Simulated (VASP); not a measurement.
# In2Au (Fm-3m) in VASP: a series of runs

The runs below take In2Au through single point, with r2SCAN.

Everything below comes from runs of VASP 6.6.1. Logs are shortened: lines on timing, memory, paths and dates and some standing lists are left out, and cuts for length are marked.

## (1) Starting point

The structure is cubic, space group Fm-3m (No. 225). The conventional cell has a = 6.698 Å, b = 6.698 Å, c = 6.698 Å, α = 90.00°, β = 90.00°, γ = 90.00°. In (site symmetry -43m) is surrounded by 4 Au at 2.90 Å. Au (site symmetry m-3m) has 8 In at 2.90 Å as nearest neighbours.

## (2) Single point, r2SCAN

File POSCAR:

```
In2Au
1.0
    0.0000000000      3.3491835798      3.3491835798
    3.3491835798      0.0000000000      3.3491835798
    3.3491835798      3.3491835798      0.0000000000
In Au
2 1
Direct
    0.2500000000      0.2500000000      0.2500000000
    0.7500000000      0.7500000000      0.7500000000
    0.0000000000      0.0000000000      0.0000000000
```

File INCAR.step1:

```
SYSTEM = In2Au
PREC = Accurate ; ENCUT = 520
ISMEAR = 0 ; SIGMA = 0.1
LREAL = .FALSE. ; LASPH = .TRUE.
NELM = 100 ; NBANDS = 26
GGA = PE ; ALGO = Normal
EDIFF = 1E-4 ; LWAVE = .TRUE.
LCHARG = .FALSE.
```

File INCAR.step2:

```
SYSTEM = In2Au
PREC = Accurate ; ENCUT = 520
EDIFF = 1E-6 ; ISMEAR = 0
SIGMA = 0.1 ; LREAL = .FALSE.
LASPH = .TRUE. ; NELM = 100
ALGO = Normal ; ISIF = 2
LWAVE = .FALSE. ; LCHARG = .TRUE.
METAGGA = R2SCAN ; LMIXTAU = .TRUE.
LELF = .TRUE. ; LVHAR = .TRUE.
NBANDS = 26 ; ISTART = 1
```

File KPOINTS:

```
Automatic mesh
0
G
  12 12 12
  0 0 0
```

Potentials or basis: VASP PAW PBE potentials, release 64 (In_d, Au).

Run with:

```console
cat potpaw_PBE.64/In_d/POTCAR potpaw_PBE.64/Au/POTCAR > POTCAR
cp INCAR.step1 INCAR
mpirun -np 1 vasp_std > vasp.out
cp INCAR.step2 INCAR
mpirun -np 1 vasp_std > vasp.out
```

OUTCAR:

```text
SYSTEM = In2Au
   PREC = Accurate
   ENCUT = 520
   EDIFF = 1E-6
   ISMEAR = 0
   LREAL = .FALSE.
   LASPH = .TRUE.
   NELM = 100
   ISIF = 2
   METAGGA = R2SCAN
   ISTART = 1

 ion  position               nearest neighbor table
   1  0.250  0.250  0.250-   3 2.90   3 2.90   3 2.90   3 2.90   2 3.35   2 3.35   2 3.35   2 3.35
                             2 3.35   2 3.35
   2  0.750  0.750  0.750-   3 2.90   3 2.90   3 2.90   3 2.90   1 3.35   1 3.35   1 3.35   1 3.35
                             1 3.35   1 3.35
   3  0.000  0.000  0.000-   2 2.90   2 2.90   2 2.90   1 2.90   2 2.90   1 2.90   1 2.90   1 2.90

  LATTYP: Found a face centered cubic cell.
 ALAT       =     6.6983671596

  Lattice vectors:

 A1 = (   0.0000000000,   3.3491835798,   3.3491835798)
 A2 = (   3.3491835798,   0.0000000000,   3.3491835798)
 A3 = (   3.3491835798,   3.3491835798,   0.0000000000)

Analysis of symmetry for initial positions (statically):
=====================================================================
 Subroutine PRICEL returns:
 Original cell was already a primitive cell.

 Routine SETGRP: Setting up the symmetry group for a
 face centered cubic supercell.

 Subroutine GETGRP returns: Found 48 space group operations
 (whereof 48 operations were pure point group operations)
 out of a pool of 48 trial point group operations.

The static configuration has the point symmetry O_h .

Analysis of symmetry for dynamics (positions and initial velocities):
=====================================================================
 Subroutine PRICEL returns:
 Original cell was already a primitive cell.

 Routine SETGRP: Setting up the symmetry group for a
 face centered cubic supercell.

 Subroutine GETGRP returns: Found 48 space group operations
 (whereof 48 operations were pure point group operations)
 out of a pool of 48 trial point group operations.

The dynamic configuration has the point symmetry O_h .

 Subroutine INISYM returns: Found 48 space group operations
 (whereof 48 operations are pure point group operations),
 and found     1 'primitive' translations

----------------------------------------------------------------------------------------

                                     Primitive cell

  volume of cell :      75.1358

  direct lattice vectors                    reciprocal lattice vectors
     0.000000000  3.349183580  3.349183580    -0.149290114  0.149290114  0.149290114
     3.349183580  0.000000000  3.349183580     0.149290114 -0.149290114  0.149290114
     3.349183580  3.349183580  0.000000000     0.149290114  0.149290114 -0.149290114

  length of vectors
     4.736460841  4.736460841  4.736460841     0.258578063  0.258578063  0.258578063

  position of ions in fractional coordinates (direct lattice)
     0.250000000  0.250000000  0.250000000
     0.750000000  0.750000000  0.750000000
     0.000000000  0.000000000  0.000000000

  ion indices of the primitive-cell ions
   primitive index   ion index
                 1           1
                 2           2
                 3           3

----------------------------------------------------------------------------------------

 KPOINTS: Automatic mesh

Automatic generation of k-mesh.
 Grid dimensions read from file:
 generate k-points for:   12   12   12

 Generating k-lattice:

  Cartesian coordinates                     Fractional coordinates (reciprocal lattice)
    -0.012440843  0.012440843  0.012440843     0.083333333  0.000000000  0.000000000
     0.012440843 -0.012440843  0.012440843     0.000000000  0.083333333  0.000000000
     0.012440843  0.012440843 -0.012440843     0.000000000  0.000000000  0.083333333

  Length of vectors
     0.021548172  0.021548172  0.021548172

  Shift w.r.t. Gamma in fractional coordinates (k-lattice)
     0.000000000  0.000000000  0.000000000

 Subroutine IBZKPT returns following result:
 ===========================================

 Found     72 irreducible k-points:

 Following reciprocal coordinates:
            Coordinates               Weight
  0.000000  0.000000  0.000000      1.000000
  0.083333  0.000000  0.000000      8.000000
  0.166667  0.000000  0.000000      8.000000
  0.250000  0.000000  0.000000      8.000000
  0.333333  0.000000  0.000000      8.000000
  0.416667  0.000000  0.000000      8.000000
[... 16 lines left out ...]
  0.500000  0.166667  0.000000     24.000000
 -0.416667  0.166667  0.000000     24.000000
 [... further k-points ...]
   k-points           NKPTS =     72   k-points in BZ     NKDIM =     72   number of bands    NBANDS=     26
   number of dos      NEDOS =    301   number of ions     NIONS =      3
   total plane-waves  NPLWV =  46656
   dimension x,y,z NGX =    36 NGY =   36 NGZ =   36
   dimension x,y,z NGXF=    72 NGYF=   72 NGZF=   72
   ions per type =               2   1
   NGX,Y,Z   is equivalent  to a cutoff of  12.64, 12.64, 12.64 a.u.
   NGXF,Y,Z  is equivalent  to a cutoff of  25.27, 25.27, 25.27 a.u.
 SYSTEM =  In2Au
   PREC   = accura    normal or accurate (medium, high low for compatibility)
   ISTART =      1    job   : 0-new  1-cont  2-samecut
   ICHARG =      0    charge: 1-file 2-atom 10-const
   ISPIN  =      1    spin polarized calculation?
   LNONCOLLINEAR =      F non collinear calculations
   LSORBIT =      F    spin-orbit coupling
   LASPH  =      T    aspherical Exc in radial PAW
   ENCUT  =  520.0 eV  38.22 Ry    6.18 a.u.   8.81  8.81  8.81*2*pi/ulx,y,z
   NELM   =    100;   NELMIN=  2; NELMDL=  0     # of ELM steps
   EDIFF  = 0.1E-05   stopping-criterion for ELM
   LREAL  =      F    real-space projection
   EDIFFG = 0.1E-04   stopping-criterion for IOM
   NSW    =      0    number of steps for IOM
   IBRION =     -1    ionic relax: 0-MD 1-quasi-New 2-CG
   NFREE  =      0    steps in history (QN), initial steepest desc. (CG)
   ISIF   =      2    stress and relaxation
   ISYM   =      2    0-nonsym 1-usesym 2-fastsym
   POTIM  = 0.5000    time-step for ionic-motion
   TEBEG  =    0.0;   TEEND  =   0.0 temperature during run
   PSTRESS=    0.0 pullay stress
   NELECT =      37.0000    total number of electrons
   NUPDOWN=      -1.0000    fix difference up-down
   EMIN   =  10.00;   EMAX   =-10.00  energy-range for DOS
   EFERMI =   0.00;   METHOD = LEGACY
   ISMEAR =     0;   SIGMA  =   0.10  broadening in eV -4-tet -1-fermi 0-gaus
   EFERMI_NEDOS =   21; number of points for ismear=-14 and -15
   IALGO  =     38    algorithm
   IMIX   =      4    mixing-type and parameters
     AMIX     =   0.40;   BMIX     =  1.00
     AMIX_MAG =   1.60;   BMIX_MAG =  1.00
  volume/ion in A,a.u.               =      25.05       169.01
  Fermi-wavevector in a.u.,A,eV,Ry     =   1.292785  2.443010 22.739338  1.671294
  Thomas-Fermi vector in A             =   2.424472
   LORBIT       =      0    0 simple, 1 ext, 2 COOP (PROOUT), +10 PAW based schemes
   METAGGA = R2SCAN    functional components
   LHFCALC =     F    Hartree Fock is set to
   AEXX    =    0.0000 exact exchange contribution
   IVDW    =     0    specifies the selected vdW correction
   LEPSILON=     F    determine dielectric tensor
   LRPA    =     F    only Hartree local field effects (RPA)
 non-spin polarized calculation
 Gauss-broadening in eV      SIGMA  =   0.10
  energy-cutoff  :      520.00
  volume of cell :       75.14
 maximum number of plane-waves:      2085
   NGX = 17   NGY = 17   NGZ = 17

 number of electron      37.0000009 magnetization

 Free energy of the ion-electron system (eV)
  ---------------------------------------------------
  ext. energy  EPLUGINS =         0.00000000
  ---------------------------------------------------
  free energy    TOTEN  =       -96.63576354 eV

  energy without entropy =      -96.62972627  energy(sigma->0) =      -96.63274491

 E-fermi :   7.0112     XC(G=0): -11.1043

 val. band max:        6.9990700129   @ k =   0.0833   0.0833   0.0000
 cond. band min:       7.0377452282   @ k =   0.3333   0.1667   0.0000
 fundamental gap:      0.0386752153
 Fermi energy:         7.0112049008

 k-point     1 :       0.0000    0.0000    0.0000
  band No.  band energies     occupation
      1      -8.3615      2.00000
      2      -8.3615      2.00000
      3      -8.2348      2.00000
      4      -8.2348      2.00000
      5      -8.2348      2.00000
      6      -8.0086      2.00000
[... 18 lines left out ...]
     25      12.7895      0.00000
     26      12.7895      0.00000

 k-point     2 :       0.0833    0.0000    0.0000
  band No.  band energies     occupation
      1      -8.3529      2.00000
      2      -8.3529      2.00000
      3      -8.2343      2.00000
      4      -8.2306      2.00000
      5      -8.2306      2.00000
      6      -8.0121      2.00000
[... 18 lines left out ...]
     25      12.7969      0.00000
     26      12.7969      0.00000

 k-point     3 :       0.1667    0.0000    0.0000
  band No.  band energies     occupation
      1      -8.3278      2.00000
      2      -8.3278      2.00000
      3      -8.2314      2.00000
      4      -8.2186      2.00000
      5      -8.2186      2.00000
      6      -8.0223      2.00000
[... 18 lines left out ...]
     25      13.0597      0.00000
     26      13.0597      0.00000

 k-point     4 :       0.2500    0.0000    0.0000
  band No.  band energies     occupation
      1      -8.2880      2.00000
      2      -8.2880      2.00000
      3      -8.2224      2.00000
      4      -8.1995      2.00000
      5      -8.1995      2.00000
      6      -8.0389      2.00000
[... 18 lines left out ...]
     25      13.7435      0.00000
     26      13.7435      0.00000
[... 496 lines left out ...]
      1      -8.2728      2.00000
      2      -8.2336      2.00000
      3      -8.1447      2.00000
      4      -8.1438      2.00000
      5      -8.1421      2.00000
      6      -8.1007      2.00000
[... 18 lines left out ...]
     25      16.2141      0.00000
     26      16.2907      0.00000

 k-point    23 :       0.5000    0.1667    0.0000
  band No.  band energies     occupation
      1      -8.2230      2.00000
      2      -8.2093      2.00000
      3      -8.1510      2.00000
      4      -8.1322      2.00000
      5      -8.1197      2.00000
      6      -8.1082      2.00000
[... 18 lines left out ...]
     25      16.3664      0.00000
     26      16.3783      0.00000

 k-point    24 :      -0.4167    0.1667    0.0000
  band No.  band energies     occupation
      1      -8.2057      2.00000
      2      -8.1851      2.00000
      3      -8.1664      2.00000
      4      -8.1491      2.00000
      5      -8.1372      2.00000
      6      -8.0937      2.00000
[... 18 lines left out ...]
     25      15.2497      0.00000
     26      15.5379      0.00000

 [... further k-points ...]
[... 5 lines left out ...]
  --------------------------------------------------------------------------------------
  -------------------------------------------------------------------------------------
  Total       -1.4397757     -1.4397757     -1.4397757      0.0000000      0.0000000      0.0000000
  in kB      -30.7014269    -30.7014269    -30.7014269      0.0000000      0.0000000      0.0000000
  external PRESSURE =     -30.7014269 kB  Pullay stress =       0.0000000 kB

 VOLUME and BASIS-vectors are now :
 -----------------------------------------------------------------------------
  energy-cutoff  :      520.00
  volume of cell :       75.14
      direct lattice vectors                 reciprocal lattice vectors
     0.000000000  3.349183580  3.349183580    -0.149290114  0.149290114  0.149290114
     3.349183580  0.000000000  3.349183580     0.149290114 -0.149290114  0.149290114
     3.349183580  3.349183580  0.000000000     0.149290114  0.149290114 -0.149290114

 POSITION                                       TOTAL-FORCE (eV/Angst)
 -----------------------------------------------------------------------------------
      1.67459      1.67459      1.67459         0.000000      0.000000      0.000000
      5.02378      5.02378      5.02378        -0.000000     -0.000000     -0.000000
      0.00000      0.00000      0.00000        -0.000000     -0.000000     -0.000000
 -----------------------------------------------------------------------------------
    total drift:                                0.000000      0.000000      0.000000

  FREE ENERGIE OF THE ION-ELECTRON SYSTEM (eV)
  ---------------------------------------------------
  free  energy   TOTEN  =       -96.6357635447 eV

  energy  without entropy=      -96.6297262737  energy(sigma->0) =      -96.63274491
```

Run time: 3.9 min. Hardware: 1 thread of Intel Xeon 6975P-C (Granite Rapids), shared host; peak memory 0.31 GiB.

What came out:

```yaml
Free_energy: -96.6358 eV
Pressure: -3.1 GPa
Band_gap_on_the_k_mesh: none (metal or under the smearing width)
```

Levels at points of the mesh, in eV from the Fermi level:
```tsv
k point	band 15	band 16	band 17	band 18	band 19	band 20	band 21	band 22	band 23	band 24
(0.00, 0.00, 0.00)	-4.79	-4.79	0.10	2.98	2.98	2.98	3.65	3.65	3.65	3.98
(0.50, 0.00, 0.00)	-4.78	-4.78	-4.68	0.86	0.86	1.44	2.89	3.57	3.57	9.05
(0.50, 0.50, 0.00)	-4.94	-4.79	-4.31	-1.75	-1.75	-0.53	2.46	8.85	8.85	9.91
```

Caveat: the PAW data sets were made with another functional, which shifts forces and pressure a little. Spin-orbit coupling is left out, which matters for the levels of Au.

## (3) Single point, r2SCAN

This run uses another cell than the first one, of 25.99 Å³/atom, 1.038 times its volume.

File POSCAR:

```
In2Au
1.0
    0.0000000000      3.3907925993      3.3907925993
    3.3907925993      0.0000000000      3.3907925993
    3.3907925993      3.3907925993      0.0000000000
In Au
2 1
Direct
    0.2500000000      0.2500000000      0.2500000000
    0.7500000000      0.7500000000      0.7500000000
    0.0000000000      0.0000000000      0.0000000000
```

File INCAR.step1:

```
SYSTEM = In2Au
  ALGO = Normal
  EDIFF = 1E-4
  ENCUT = 520
  GGA = PE
  ISMEAR = 0
  LASPH = .True.
  LCHARG = .False.
  LREAL = .False.
  LWAVE = .True.
  NBANDS = 26
  NELM = 60
  PREC = Accurate
  SIGMA = 0.1
```

File INCAR.step2:

```
SYSTEM = In2Au
  ALGO = Normal
  EDIFF = 1E-6
  ENCUT = 520
  ISIF = 2
  ISMEAR = 0
  ISTART = 1
  LASPH = .True.
  LCHARG = .True.
  LELF = .True.
  LMIXTAU = .True.
  LREAL = .False.
  LVHAR = .True.
  LWAVE = .False.
  METAGGA = R2SCAN
  NBANDS = 26
  NELM = 60
  PREC = Accurate
  SIGMA = 0.1
```

File KPOINTS:

```
k-points
0
Gamma
  12 12 12
  0 0 0
```

Potentials or basis: VASP PAW PBE potentials, release 64 (In_d, Au).

Run with:

```console
cat potpaw_PBE.64/In_d/POTCAR potpaw_PBE.64/Au/POTCAR > POTCAR
cp INCAR.step1 INCAR
mpirun -np 1 vasp_std > vasp.out
cp INCAR.step2 INCAR
mpirun -np 1 vasp_std > vasp.out
```

Wall time 3.4 min (1 thread of Intel Xeon 6975P-C (Granite Rapids), shared host); peak memory 0.31 GiB.

The run converged. Its results:

| Property | Result |
| --- | --- |
| Free energy | -96.5687 eV |
| Pressure | -4.6 GPa |
| Band gap on the k mesh | none (metal or under the smearing width) |

Levels at points of the mesh, in eV from the Fermi level:
```
           k point  band 16  band 17  band 18  band 19  band 20  band 21  band 22  band 23
(0.00, 0.00, 0.00)    -4.64    -0.11     2.90     2.90     2.90     3.59     3.59     3.59
(0.50, 0.00, 0.00)    -4.64    -4.55     0.89     0.89     1.25     2.81     3.48     3.48
(0.50, 0.50, 0.00)    -4.63    -4.19    -1.62    -1.62    -0.66     2.43     8.57     8.57
```

Caveat: the PAW data sets were made with another functional, which shifts forces and pressure a little.
